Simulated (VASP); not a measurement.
Input of a VASP 6.6.1 run:

Contents of INCAR:

```
PREC = Accurate
ENCUT = 520
EDIFF = 1E-6
ISMEAR = 1
SIGMA = 0.01
LREAL = F
LASPH = T
NELM = 100
ALGO = Normal
ISIF = 2
LWAVE = F
LCHARG = F
GGA = PS
IVDW = 12
NBANDS = 25
```

Contents of KPOINTS:

```
regular mesh
0
Gamma
  4 4 4
```

Contents of POSCAR:

```
Rb3Na
1.0
    6.4785746171      0.0000000000      0.0000000000
    0.0000000000      6.4785746171      0.0000000000
    0.0000000000      0.0000000000      6.4785746171
Rb Na
3 1
Direct
    0.0000000000      0.5000000000      0.5000000000
    0.5000000000      0.0000000000      0.5000000000
    0.5000000000      0.5000000000      0.0000000000
    0.0000000000      0.0000000000      0.0000000000
```

Potentials or basis: VASP PAW PBE potentials, release 64 (Rb_sv, Na_pv).

Run with:

```sh
$ cat potpaw_PBE.64/Rb_sv/POTCAR potpaw_PBE.64/Na_pv/POTCAR > POTCAR
$ mpirun -np 1 vasp_std > vasp.out
```

Q: Predict the band gap on the k mesh.

A: None (metal or under the smearing width).

Q: Predict the dispersion energy per atom.

A: -0.141 eV.

Q: Estimate the pressure.

A: -0.1 GPa.

Caveat: the PAW data sets were made with another functional, which shifts forces and pressure a little; pairwise dispersion overbinds metals, which lowers pressure and volume.

Cost: the PBEsol+D3(BJ) single point behind this (4 atoms in its input) took 48 s (wall time) on one MPI rank of Intel Xeon Platinum 8488C (Sapphire Rapids). The host was shared with other jobs.
